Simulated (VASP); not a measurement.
# BAsO4: NMR shieldings

Aim: NMR shielding tensors and field gradients of BAsO4. The cell has space group I-4. The start is a cell from a database of measured crystal structures.

Method: LDA; plane waves and PAW (As, O, B), in the first sound run; inputs show where later runs differ, in VASP 6.6.1.

The database entry behind the starting cell is an old determination (1934), so it need not match the best structure at ambient conditions.

## Step 1: The starting structure

It takes space group I-4 (No. 82, tetragonal). The conventional cell has a = 4.458 Å, b = 4.458 Å, c = 6.796 Å, α = 90.00°, β = 90.00°, γ = 90.00°. As has 4 O at 1.66 Å nearest. Nearest to O lie 1 B at 1.49 Å and 1 As at 1.66 Å. Nearest to B lie 4 O at 1.49 Å. Farther neighbours and most contacts between anions are not listed.

As a file:

```cif
data_structure
_symmetry_space_group_name_H-M 'I-4'
_symmetry_Int_Tables_number 82
_cell_length_a 4.4580
_cell_length_b 4.4580
_cell_length_c 6.7960
_cell_angle_alpha 90.000
_cell_angle_beta 90.000
_cell_angle_gamma 90.000
_cell_volume 135.06
loop_
_atom_site_label
_atom_site_type_symbol
_atom_site_symmetry_multiplicity
_atom_site_Wyckoff_symbol
_atom_site_fract_x
_atom_site_fract_y
_atom_site_fract_z
_atom_site_occupancy
As1 As 2 a 0.00000 0.00000 0.00000 1
O1 O 8 g 0.24000 0.66000 0.36000 1
B1 B 2 c 0.00000 0.50000 0.25000 1
```

## Step 2: Ground state

A ground-state run shows first whether the cell has a gap, which the next steps need; its size sets how fine their mesh has to be.

The input, INCAR:

```
SYSTEM = BAsO4
PREC = Accurate
ENCUT = 520
EDIFF = 1E-07
NELM = 100
ISMEAR = 0
SIGMA = 0.01
LREAL = .FALSE.
ALGO = Normal
GGA = CA
NBANDS = 22
LORBIT = 11
LWAVE = .FALSE.
LCHARG = .FALSE.
KPAR = 2
```

The input, POSCAR:

```
BAsO4
1.0
   -2.2290000000      2.2290000000      3.3980000000
    2.2290000000     -2.2290000000      3.3980000000
    2.2290000000      2.2290000000     -3.3980000000
As O B
1 4 1
Direct
    0.0000000000      0.0000000000      0.0000000000
    0.0200000000      0.6000000000      0.9000000000
    0.8800000000      0.9800000000      0.5800000000
    0.7000000000      0.1200000000      0.1000000000
    0.4000000000      0.3000000000      0.4200000000
    0.7500000000      0.2500000000      0.5000000000
```

The input, KPOINTS:

```
Automatic mesh
0
Gamma
6 6 6
0 0 0
```

PAW data sets: As, O and B (PBE family, release 64).

On the command line:

```sh
mpirun -np 2 vasp_std
```

What it wrote:

```text
[banner, memory and clock lines left out]
running    2 mpi-ranks, on    1 nodes
 distrk:  each k-point on    1 cores,    2 groups
 distr:  one band on    1 cores,    1 groups

 POSCAR found type information on POSCAR AsO B
 POSCAR found :  3 types and       6 ions
|                                                                             |
|               ----> ADVICE to this user running VASP <----                  |
|                                                                             |
|     You enforced a specific xc type in the INCAR file but a different       |
|     [... a line on the potential file left out ...]
|     I HOPE YOU KNOW WHAT YOU ARE DOING!                                     |
|                                                                             |

 LDA part: xc-table for (Slater(with rela. corr.)+CA(PZ))
 , standard interpolation
 POSCAR, INCAR and KPOINTS ok, starting setup
 FFT: planning ... GRIDC
 FFT: planning ... GRID_SOFT
 FFT: planning ... GRID
 WAVECAR not read
 entering main loop
       N       E                     dE             d eps       ncg     rms          rms(c)
DAV:   1     0.177522544063E+03    0.17752E+03   -0.17684E+04  1584   0.138E+03
DAV:   2    -0.403149108239E+02   -0.21784E+03   -0.20854E+03  2144   0.306E+02
DAV:   3    -0.506332783533E+02   -0.10318E+02   -0.10264E+02  2004   0.698E+01
DAV:   4    -0.507319663565E+02   -0.98688E-01   -0.98646E-01  1926   0.759E+00
DAV:   5    -0.507333402920E+02   -0.13739E-02   -0.13738E-02  1992   0.880E-01    0.156E+01
DAV:   6    -0.458401315633E+02    0.48932E+01   -0.15327E+01  1968   0.273E+01    0.595E+00
DAV:   7    -0.457275720363E+02    0.11256E+00   -0.72913E-01  2016   0.575E+00    0.308E+00
DAV:   8    -0.456541494076E+02    0.73423E-01   -0.87216E-02  1968   0.244E+00    0.400E-01
DAV:   9    -0.456511279980E+02    0.30214E-02   -0.14656E-02  1986   0.827E-01    0.171E-01
DAV:  10    -0.456509821724E+02    0.14583E-03   -0.84313E-04  1968   0.238E-01    0.853E-02
DAV:  11    -0.456509864947E+02   -0.43223E-05   -0.11716E-04  1902   0.782E-02    0.319E-02
DAV:  12    -0.456509896373E+02   -0.31425E-05   -0.13065E-05  1992   0.257E-02    0.397E-03
DAV:  13    -0.456509897480E+02   -0.11074E-06   -0.31602E-07  1762   0.467E-03    0.133E-03
DAV:  14    -0.456509897701E+02   -0.22088E-07   -0.78584E-08  1284   0.245E-03
   1 F= -.45650990E+02 E0= -.45650990E+02  d E =-.183391E-58
```

Wall time 56 s (2 MPI ranks of AMD EPYC 7R43, shared host); peak memory 0.32 GiB; 1.8 min of CPU time.

Lines that name or quote the potential files are left out of all logs, and their timing lines are given in words.

From OUTCAR (step 2):

```text
ion  position               nearest neighbor table
   1  0.000  0.000  0.000-   4 1.66   2 1.66   5 1.66   3 1.66
   2  0.020  0.600  0.900-   6 1.49   1 1.66
   3  0.880  0.980  0.580-   6 1.49   1 1.66
   4  0.700  0.120  0.100-   6 1.49   1 1.66
   5  0.400  0.300  0.420-   6 1.49   1 1.66
   6  0.750  0.250  0.500-   4 1.49   2 1.49   5 1.49   3 1.49

  LATTYP: Found a body centered tetragonal cell.
 ALAT       =     4.4580000000
 C/A-ratio  =     1.5244504262

 Subroutine GETGRP returns: Found  4 space group operations
 (whereof  4 operations were pure point group operations)

The static configuration has the point symmetry S_4 .

 Found     36 irreducible k-points:

   k-points           NKPTS =     36   k-points in BZ     NKDIM =     36   number of bands    NBANDS=     22

   dimension x,y,z NGX =    36 NGY =   36 NGZ =   36
   dimension x,y,z NGXF=    72 NGYF=   72 NGZF=   72

   ENCUT  =  520.0 eV  38.22 Ry    6.18 a.u.   8.62  8.62  8.62*2*pi/ulx,y,z

   NELECT =      32.0000    total number of electrons

 k-points in reciprocal lattice and weights: Automatic mesh
   0.00000000  0.00000000  0.00000000       0.005
   0.16666667  0.00000000  0.00000000       0.037
   0.33333333 -0.00000000  0.00000000       0.037
   0.50000000 -0.00000000  0.00000000       0.019
   0.16666667  0.16666667  0.00000000       0.037
   0.33333333  0.16666667  0.00000000       0.037
  -0.16666667 -0.33333333 -0.00000000       0.037
   0.50000000  0.16666667  0.00000000       0.037
  -0.16666667  0.50000000  0.00000000       0.037
[...]
-0.33333333 -0.33333333  0.33333333       0.009
   0.50000000  0.50000000  0.50000000       0.005

 average (electrostatic) potential at core
       1 -53.8431       2 -73.2049       3 -73.2049       4 -73.2049       5 -73.2049
       6 -31.3087

 E-fermi :   0.2429

 k-point     1 :       0.0000    0.0000    0.0000
  band No.  band energies     occupation
    ...
     12      -0.8204      2.00000
     13      -0.8204      2.00000
     14      -0.4196      2.00000
     15      -0.3142      2.00000
     16      -0.3142      2.00000
     17       5.1553      0.00000
     18       8.0417      0.00000
     19       9.9350      0.00000
     20       9.9350      0.00000
     21      10.5193      0.00000
    ...

 k-point     2 :       0.1667    0.0000    0.0000
  band No.  band energies     occupation
    ...
     12      -1.1701      2.00000
     13      -0.8053      2.00000
     14      -0.5939      2.00000
     15      -0.3802      2.00000
     16      -0.2185      2.00000
     17       5.5758      0.00000
     18       8.2883      0.00000
     19       9.5108      0.00000
     20       9.7735      0.00000
     21      10.7553      0.00000
    ...

 k-point     3 :       0.3333   -0.0000    0.0000
  band No.  band energies     occupation
    ...
     12      -1.4058      2.00000
     13      -0.9450      2.00000
     14      -0.6553      2.00000
     15      -0.3879      2.00000
     16       0.0190      2.00000
     17       6.2101      0.00000
     18       8.6522      0.00000
     19       9.1903      0.00000
     20       9.6454      0.00000
     21      11.0446      0.00000
    ...

  Total        1.5390310      1.5390310      2.1227095      0.0000000      0.0000000     -0.0000000
  in kB       36.5135818     36.5135818     50.3613827      0.0000000      0.0000000     -0.0000000
  external PRESSURE =      41.1295154 kB  Pullay stress =       0.0000000 kB

  energy-cutoff  :      520.00
  volume of cell :       67.53
      direct lattice vectors                 reciprocal lattice vectors
    -2.229000000  2.229000000  3.398000000     0.000000000  0.224315837  0.147145380
     2.229000000 -2.229000000  3.398000000     0.224315837  0.000000000  0.147145380
     2.229000000  2.229000000 -3.398000000     0.224315837  0.224315837  0.000000000

 POSITION                                       TOTAL-FORCE (eV/Angst)
 -----------------------------------------------------------------------------------
      0.00000      0.00000      0.00000         0.000000     -0.000000     -0.000000
      3.29892      0.71328     -0.95144        -1.946312      0.239799     -0.721146
      1.51572      1.06992      4.34944        -0.239799     -1.946312      0.721146
     -1.06992      1.51572      2.44656         1.946312     -0.239799     -0.721146
      0.71328      1.15908      0.95144         0.239799      1.946312      0.721146
      0.00000      2.22900      1.69900         0.000000     -0.000000     -0.000000
 -----------------------------------------------------------------------------------
    total drift:                               -0.000002     -0.000000     -0.000001

  FREE ENERGIE OF THE ION-ELECTRON SYSTEM (eV)
  ---------------------------------------------------
  free  energy   TOTEN  =       -45.6509897701 eV

  energy  without entropy=      -45.6509897701  energy(sigma->0) =      -45.65098977

 total charge
# of ion       s       p       d       tot
------------------------------------------
    1        1.085   1.547   0.491   3.123
    2        1.554   3.578   0.000   5.132
    3        1.554   3.578   0.000   5.132
    4        1.554   3.578   0.000   5.132
    5        1.554   3.578   0.000   5.132
    6        0.630   1.276   0.000   1.906
--------------------------------------------------
tot          7.930  17.138   0.491  25.559

[... 3 further parts left out ...]
```

The gap is read on the k-mesh alone, so it is an upper bound where the band edges lie off the mesh. The PAW data sets were made with PBE, though LDA sets exist; this is a small mismatch.

This step gave:

| Property | Result |
| --- | --- |
| free energy (TOTEN) | -45.65 eV |
| Fermi energy | 0.2429 eV |
| pressure | 4.113 GPa |
| gap on the k-mesh | 5.025 eV |
| least direct gap on the k-mesh | 5.470 eV |

The cell has a gap of 5.02 eV on this mesh and a pressure of +4.1 GPa, which holds the misfit of the given cell and coordinates with this functional, and any error of cutoff, mesh and data sets. Spin-orbit coupling is left out, which can shift or reorder these edges. Forces of up to 2.1 eV/Å remain in these settings, so the given coordinates are far from this level's minimum.

(Continued in part 2 of 3.)

[Lines on the potential files, build, host, timing and source positions are cut from VASP's logs without a mark.]

[Logs are printed without paths, hosts, clocks, repeated set-up lines and the standing remarks that a program may print on its own settings, such as how far it seeks lower states.]

[Hosts, paths, dates, database ids (printed as entryN), source tags and the programs' standing remarks are cut or masked in the printed files.]
